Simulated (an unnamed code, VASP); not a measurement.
# Cross-check of MnAs between VASP and the unnamed code, part 2 of 2

Wanted: the spread between two codes on one cell, functional and k mesh.

VASP 6.6.1 and the unnamed code.

So far. Step 2 (VASP: single point, PBEsol): The run ends at a pressure of -9.60 GPa.

### Step 3. The unnamed code: single point, PBEsol

Level of this step: the unnamed code beside VASP: Kohn-Sham DFT, plane waves, PBEsol (unnamed code).

The unnamed code runs on its default PAW (the set named soft_2) files.

The same cell, functional, mesh and smearing now go to the unnamed code, which takes its cutoff from its data sets.

input.yaml

```yaml
crystal:
  lattice:
    - [3.7189997936, 0.0, 0.0]
    - [-1.8594998968, 3.2207482979, 0.0]
    - [0.0, 0.0, 5.7054]
  atoms:
    - { symbol: As, position: [0.3333333333, 0.6666666667, 0.25] }
    - { symbol: As, position: [0.6666666667, 0.3333333333, 0.75] }
    - { symbol: Mn, position: [0.0, 0.0, 0.5], spin: 4.0 }
    - { symbol: Mn, position: [0.0, 0.0, 0.0], spin: 4.0 }
hamiltonian:
  xc: pbesol
  pseudopotentials: { kind: paw }
magnetization:
  spin_polarized: true
kpoints:
  mp_grid: { grid: [6, 6, 4] }
scf:
  occupations: { method: gaussian, width: 0.05 }
  n_extra_bands: 11
output:
  forces: true
  stress: true
  eigenvalues: true
```

Launch:

```console
$ dft run input.yaml --threads 2 --pin off --max-ram 4608MiB --backend cpu --events-out ev --progress --plain --runs-dir out
```

Numbers of over 12 decimals in the logs are rounded to 6 here.

What it wrote:

```text
scf.n_extra_bands = 11 over 30 filled bands (N_el = 60.0): the run solves 41 bands
Engine: dft, aarch64-unknown-linux-gnu
Pseudopotentials: kind: paw
Pseudopotential: As, paw, valence charge 15, recommended cutoff 420 eV (normal), As.paw
Pseudopotential: Mn, paw, valence charge 15, recommended cutoff 420 eV (normal), Mn.paw
Functional definition: PBEsol
  exchange = pbesol_x
  correlation = pbesol_c
Crystal: 4 atoms, lattice volume = 68.339 Å³
Basis set: ecut = 420 eV, 1339 PW (Γ), exchange–correlation on 50×50×80 points (8 copies of the dense FFT grid, shifted against one another)
Bands: 41, of which v1, the nominal top of the filled ones, is band 30 counted from 1 (29 counted from 0)
Symmetry: 24 space group operations
Space group: P63/mmc (ITA 194), of the structure as read, at distance tolerance 4.1e-5 Å
Magnetic group: BNS 194.263 (UNI 1493), of the structure as read, at distance tolerance 4.1e-5 Å
k-points: 21 of 144
Non-local potential: As, projectors of the file, l = 0: 2, l = 1: 2, l = 2: 3, l = 3: 1
Non-local potential: Mn, projectors of the file, l = 0: 3, l = 1: 2, l = 2: 3, l = 3: 1
PAW form: soft (Blöchl's): semilocal exchange-correlation on the pseudo side does not see the compensation charge
PAW frozen core: As, regenerated for the run's functional, and the local potential with it (the file was generated under x = pbe(κ = 0.804, μ = 0.219515), c = pbe(β = 0.066725))
PAW frozen core: Mn, regenerated for the run's functional, and the local potential with it (the file was generated under x = pbe(κ = 0.804, μ = 0.219515), c = pbe(β = 0.066725))
PAW one-centre angular grid: As, 590 points (default); XC on 64 Gauss nodes
PAW one-centre angular grid: Mn, 590 points (default); XC on 64 Gauss nodes
Initial density: superposition of atomic densities (chi_scale 0.1, normalization cell)
Starting moments: Σ|m| = 8 μB on 2 of 4 sites
Initial wavefunctions: pseudopotential atomic-orbital guess
Functional: x = pbesol(κ = 0.804, μ = 0.123457), c = pbesol(β = 0.046)
iter 1 solved again at ethr=1.07e-3 eV; its pass at ethr=3.10e-3 eV (dr2=6.44e-1 eV) is discarded
SCF iter   1: F=—  HF=-17363.463151 eV  |F-HF|=—  |Δ(HF+E_count)|=         —  Δρ=4.36e-2 (↑4.36e-2 ↓2.60e-2)  dr2=6.48e-1  dr2_m=6.25e-1  M=6.384 μB ∫|m|=6.995 μB  β_m=0.30  ethr=1.07e-3  ⟨swp⟩=1.3  Hψ=7832  notcnv=0
Mixer restart at iter 1: flushing history
preconditioner: auto → Resta (q_TF=auto, 2.670 Å⁻¹)  ε∞=8.0  [insulator: Δε(μ)=0.056 eV  Ē_g=8.295 eV  σ=0.050 eV  W_gap=0.56  n_scr=22 (ndim 8)  ℏωp=22.0 eV  f_vac=0.000  D(μ)=2.20/eV (n_scr^D=22)  ε∞_Penn≈8.0]
spin=Collinear: Resta preconditioning applied to the charge; magnetization (m = ρ↑ − ρ↓) channel mixes plain (no charge-response kernel on spin).
SCF iter   2: F=—  HF=-17363.286195 eV  |F-HF|=—  |Δ(HF+E_count)|=   1.77e-1  Δρ=2.20e-2 (↑1.76e-2 ↓2.20e-2)  dr2=2.24e-1  dr2_m=1.89e-1  M=6.444 μB ∫|m|=7.122 μB  β_m=0.42  ethr=1.07e-3  ⟨swp⟩=2.0  Hψ=2295  notcnv=0
preconditioner: auto → Kerker (q_TF=auto, 2.670 Å⁻¹)  [metal: Δε(μ)=0.010 eV  Ē_g=8.268 eV  σ=0.050 eV  W_gap=0.11  n_scr=22 (ndim 8)  ℏωp=22.0 eV  f_vac=0.000  D(μ)=3.15/eV (n_scr^D=22)]
spin=Collinear: Kerker preconditioning applied to the charge; magnetization (m = ρ↑ − ρ↓) channel mixes plain (no charge-response kernel on spin).
SCF iter   3: F=—  HF=-17363.694509 eV  |F-HF|=—  |Δ(HF+E_count)|=         —  Δρ=1.81e-2 (↑7.53e-3 ↓1.81e-2)  dr2=3.45e-1  dr2_m=6.43e-2  M=6.341 μB ∫|m|=7.082 μB  β_m=0.42  ethr=3.74e-4  ⟨swp⟩=2.0  Hψ=2442  notcnv=0  defer=86
Mixer restart at iter 3: flushing history
SCF iter   4: F=—  HF=-17363.999715 eV  |F-HF|=—  |Δ(HF+E_count)|=   3.05e-1  Δρ=1.24e-2 (↑6.43e-3 ↓1.24e-2)  dr2=1.76e-1  dr2_m=3.89e-2  M=6.303 μB ∫|m|=7.036 μB  β_m=0.71  ethr=3.74e-4  ⟨swp⟩=2.1  Hψ=2326  notcnv=0  defer=114
SCF iter   5: F=—  HF=-17364.141267 eV  |F-HF|=—  |Δ(HF+E_count)|=   1.42e-1  Δρ=3.60e-3 (↑3.60e-3 ↓2.20e-3)  dr2=3.70e-2  dr2_m=5.46e-4  M=6.252 μB ∫|m|=6.996 μB  β_m=0.66  ethr=2.94e-4  ⟨swp⟩=2.1  Hψ=2551  notcnv=0  defer=127
SCF iter   6: F=—  HF=-17364.119618 eV  |F-HF|=—  |Δ(HF+E_count)|=   2.16e-2  Δρ=2.48e-3 (↑2.38e-3 ↓2.48e-3)  dr2=9.26e-3  dr2_m=2.35e-4  M=6.243 μB ∫|m|=6.968 μB  β_m=0.83  ethr=6.17e-5  ⟨swp⟩=2.4  Hψ=2826  notcnv=0  defer=135
SCF iter   7: F=—  HF=-17364.134258 eV  |F-HF|=—  |Δ(HF+E_count)|=   1.46e-2  Δρ=1.54e-3 (↑1.08e-3 ↓1.54e-3)  dr2=3.68e-3  dr2_m=1.03e-4  M=6.267 μB ∫|m|=6.990 μB  β_m=0.92  ethr=1.54e-5  ⟨swp⟩=2.0  Hψ=2427  notcnv=0  defer=145
SCF iter   8: F=—  HF=-17364.136103 eV  |F-HF|=—  |Δ(HF+E_count)|=   1.84e-3  Δρ=6.38e-4 (↑6.38e-4 ↓2.45e-4)  dr2=5.39e-4  dr2_m=3.73e-5  M=6.281 μB ∫|m|=7.011 μB  β_m=0.96  ethr=6.14e-6  ⟨swp⟩=2.0  Hψ=3218  notcnv=0  defer=143
SCF iter   9: F=—  HF=-17364.136047 eV  |F-HF|=—  |Δ(HF+E_count)|=   5.58e-5  Δρ=2.66e-4 (↑2.66e-4 ↓1.53e-4)  dr2=1.27e-4  dr2_m=2.51e-6  M=6.281 μB ∫|m|=7.010 μB  β_m=0.78  ethr=8.98e-7  ⟨swp⟩=2.0  Hψ=2269  notcnv=0  defer=144
SCF iter  10: F=—  HF=-17364.136012 eV  |F-HF|=—  |Δ(HF+E_count)|=   3.56e-5  Δρ=6.66e-5 (↑4.12e-5 ↓6.66e-5)  dr2=3.91e-6  dr2_m=1.24e-6  M=6.280 μB ∫|m|=7.009 μB  β_m=0.89  ethr=2.12e-7  ⟨swp⟩=2.0  Hψ=2642  notcnv=0  defer=144
SCF iter  11: F=—  HF=-17364.136017 eV  |F-HF|=—  |Δ(HF+E_count)|=   4.71e-6  Δρ=1.79e-5 (↑1.12e-5 ↓1.79e-5)  dr2=6.62e-7  dr2_m=1.78e-8  M=6.279 μB ∫|m|=7.008 μB  β_m=0.95  ethr=6.52e-9  ⟨swp⟩=2.1  Hψ=2162  notcnv=0  defer=144
SCF iter  12: F=—  HF=-17364.136017 eV  |F-HF|=—  |Δ(HF+E_count)|=   3.80e-7  Δρ=1.19e-5 (↑1.19e-5 ↓3.98e-6)  dr2=1.56e-7  dr2_m=1.35e-8  M=6.279 μB ∫|m|=7.008 μB  β_m=0.97  ethr=1.10e-9  ⟨swp⟩=2.0  Hψ=2109  notcnv=0  defer=144
SCF iter  13: F=—  HF=-17364.136017 eV  |F-HF|=—  |Δ(HF+E_count)|=   2.60e-8  Δρ=1.27e-6 (↑1.27e-6 ↓1.10e-6)  dr2=3.89e-9  dr2_m=5.74e-11  M=6.279 μB ∫|m|=7.008 μB  β_m=0.99  ethr=2.61e-10  ⟨swp⟩=2.1  Hψ=2099  notcnv=0  defer=145
SCF iter  14: F=-17364.136017 eV  HF=-17364.136017 eV  |F-HF|=1.16e-9  |Δ(HF+E_count)|=  2.58e-10  Δρ=7.33e-7 (↑6.41e-7 ↓7.33e-7)  dr2=1.41e-9  dr2_m=7.80e-12  M=6.279 μB ∫|m|=7.008 μB  ethr=6.48e-12  ⟨swp⟩=6.5  Hψ=6457  notcnv=0
SCF 1 converged in 14 iterations: F = -17364.136017 eV  dr2 = 1.41e-9
  greatest PAW one-centre occupation: 1.002 electrons in one spin orbital (limit 2), on the Mn atom at site 3 (counted from 0), in its partial waves of l = 1
SCF converged after 14 iterations
Magnetization: 6.2793 μB (33.1396 up, 26.8604 down)
Absolute magnetization: 7.0059 μB (∫|ρ↑−ρ↓|, with the PAW one-centre terms)
Spin contamination: 0.2453 ħ² per cell (⟨S²⟩ above its minimum at these occupations)
Per-site moments (μB) at R_I (Å): [(-0.120504, 1.063322), (-0.120504, 1.063322), (3.148759, 1.063322), (3.148759, 1.063322)]
Free energy (F): -17364.136017 eV
Harris-Foulkes:  -17364.136017 eV  (|F-HF|=1.16e-9)
Internal energy: -17364.133720 eV  (E = F + TS)
E sigma→0 (E₀):  -17364.134869 eV
Entropy (-TS):   -0.002297 eV (-0.574 meV/atom)
Fermi energy:    13.040295 eV
--- Per-component energies (eV) ---
  E_band       = -928.247877
  E_kinetic    = 812.350074
  E_local      = -7162.389913  (includes V_loc(G=0)·N_el)
  E_nonlocal   = -840.498500
  E_hartree    = 3426.420224
  E_xc         = -380.902915
  E_vxc        = -445.817400  (∫ρ·V_xc dr)
  E_paw        = -6134.047339  (= ΣΔE_a)
  E_vpaw       = -144.734940  (= ΣTr[D̂ρ^β])
  E_aug_tail   = -0.000008  (compensation charges beyond the density's cutoff)
  E_ewald      = -7087.337501
  E_core_change = 2.272158  (= ΣΔE_core)
  E_smearing   = -0.002297  (= −TS)
  E_closure    = 0.000000  (closes the sum)
  Σ components = -17364.136017   (vs F -17364.136017, Δ=0.00e0)
--- Forces (eV/Å), atoms counted from 1 ---
  atom   1  As     0.00000000    -0.00000000     0.00000000
  atom   2  As     0.00000000     0.00000000     0.00000000
  atom   3  Mn    -0.00000000     0.00000000     0.00000000
  atom   4  Mn    -0.00000000    -0.00000000    -0.00000000
  max |Σ_I F_I| component: 5.26e-31 eV/Å
--- Stress (GPa, compression-positive) ---
       -8.126332       0.000000       0.000000
       -0.000000      -8.126332       0.000000
        0.000000       0.000000     -11.003030
  P = ⅓ Tr σ = -9.0852 GPa (-90.852 kbar)
--- Band table (eV; the first three rows and the last of 42) ---
  k-point 0 ↑: bands = [... 26 lower, 10.3225, 10.3225, 11.1893, 11.1893, 12.5495, 13.5457, 13.5457, 14.4670, ... 7 higher]
  k-point 1 ↑: bands = [... 26 lower, 10.2212, 10.2212, 10.8989, 10.8989, 12.2326, 13.1666, 14.0888, 14.0888, ... 7 higher]
  k-point 2 ↑: bands = [... 26 lower, 10.5037, 10.5037, 10.5037, 10.5037, 11.9583, 11.9583, 15.0098, 15.0098, ... 7 higher]
  k-point 20 ↓: bands = [... 26 lower, 13.4549, 13.4549, 13.5877, 13.5877, 14.1916, 14.1916, 14.4714, 14.4714, ... 7 higher]
```

The job ended after 6.7 s (2 threads of Arm Neoverse V1, shared host; peak memory 0.42 GiB).

The run ends at a pressure of -9.09 GPa.

### Step 4. Differences

Known differences besides the PAW data sets themselves: the data sets hold 60 valence electrons in the unnamed code (default PAW (the set named soft_2) files) and 36 in VASP; the cutoff is 420 eV in the unnamed code and 400 eV in VASP; the unnamed code makes its cores anew for this functional, VASP keeps those of its PBE data sets; site moments are counted in spheres of each program's own size. Total energies have different zeros and are not compared.

Compared:

```tsv
quantity	unnamed code	VASP	difference
pressure (GPa)	-9.09	-9.60	+0.52
total moment (μB)	6.28	6.27	+0.01
moment on Mn4 (μB)	3.15	3.19	-0.04
moment on Mn3 (μB)	3.15	3.19	-0.04
moment on As2 (μB)	-0.12	-0.12	0.00
moment on As1 (μB)	-0.12	-0.12	0.00
```

### Step 5. What came out

* difference in moment on Mn4 (single point, PBEsol): -0.040 μB
* difference in pressure (single point, PBEsol): 0.52 GPa

In words: The difference in pressure is 0.52 GPa (single point, PBEsol), within the 1 GPa picked in this series as the mark of a large difference. How closely two codes agree says nothing of how well the functional describes the real material.

[Lines on the potential files, build, host, timing and source positions are cut from VASP's logs without a mark.]

[Logs are printed without paths, hosts, clocks, repeated set-up lines and the standing remarks that a program may print on its own settings, such as how far it seeks lower states.]

[Hosts, paths, dates, database ids (printed as entryN), source tags and the programs' standing remarks are cut or masked in the printed files.]
